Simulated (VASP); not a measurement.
A run of VASP 6.6.1 is set up as follows.

Contents of INCAR:

```
ALGO = Fast ; EDIFF = 1E-6
ENCUT = 520 ; GGA = PE
ISIF = 2 ; ISMEAR = -1
LASPH = True ; LCHARG = True
LELF = True ; LREAL = False
LVHAR = True ; LWAVE = False
NBANDS = 90 ; NELM = 100
PREC = Accurate ; SIGMA = 0.1
```

KPOINTS

```
k-points
0
Gamma
  3 3 2
```

File POSCAR:

```
Rh5Pb6
1.0
    2.8432030000      4.9245700000      0.0000000000
   -2.8432030000      4.9245700000      0.0000000000
    0.0000000000      0.0000000000      8.8691100000
Rh Pb
5 6
Direct
    0.4849592447      0.5036962115      0.0008429256
    0.5254390086     -0.0198878640      0.0007814764
   -0.0026984982      0.4600574148      0.0009404551
    0.4164427562      0.5564098989      0.5009365088
    0.5225753098      0.0053227605      0.5010556865
    0.3251285875      0.3267299504      0.2520806485
    0.6744093226      0.6507019053      0.2628473432
    0.0049649782     -0.0219230070      0.0008767509
    0.3247037285      0.3273387848      0.7499752512
    0.6747131292      0.6502657014      0.7391855553
   -0.0219705288      0.0707386446      0.5004857308
```

Potentials or basis: VASP PAW PBE potentials, release 64 (Rh_pv, Pb_d).

Run with:

```console
$ cat potpaw_PBE.64/Rh_pv/POTCAR potpaw_PBE.64/Pb_d/POTCAR > POTCAR
$ mpirun -np 1 vasp_std > vasp.out
```

(1) What does it give for the band gap on the k mesh?

(2) Estimate the pressure.

(3) Predict the largest force.

Results:

(1) none (metal or under the smearing width).

(2) 2.0 GPa.

(3) 0.581 eV/Å.

Caveat: the k mesh is coarse (spacing up to 0.43 Å⁻¹), so the values aren't converged.

Cost: the PBE single point behind this (11 atoms in its input) took 6.4 min (wall time) on one MPI rank of Intel Xeon Platinum 8259CL (Skylake/Cascade Lake). The host was shared with other jobs, which can slow a run.
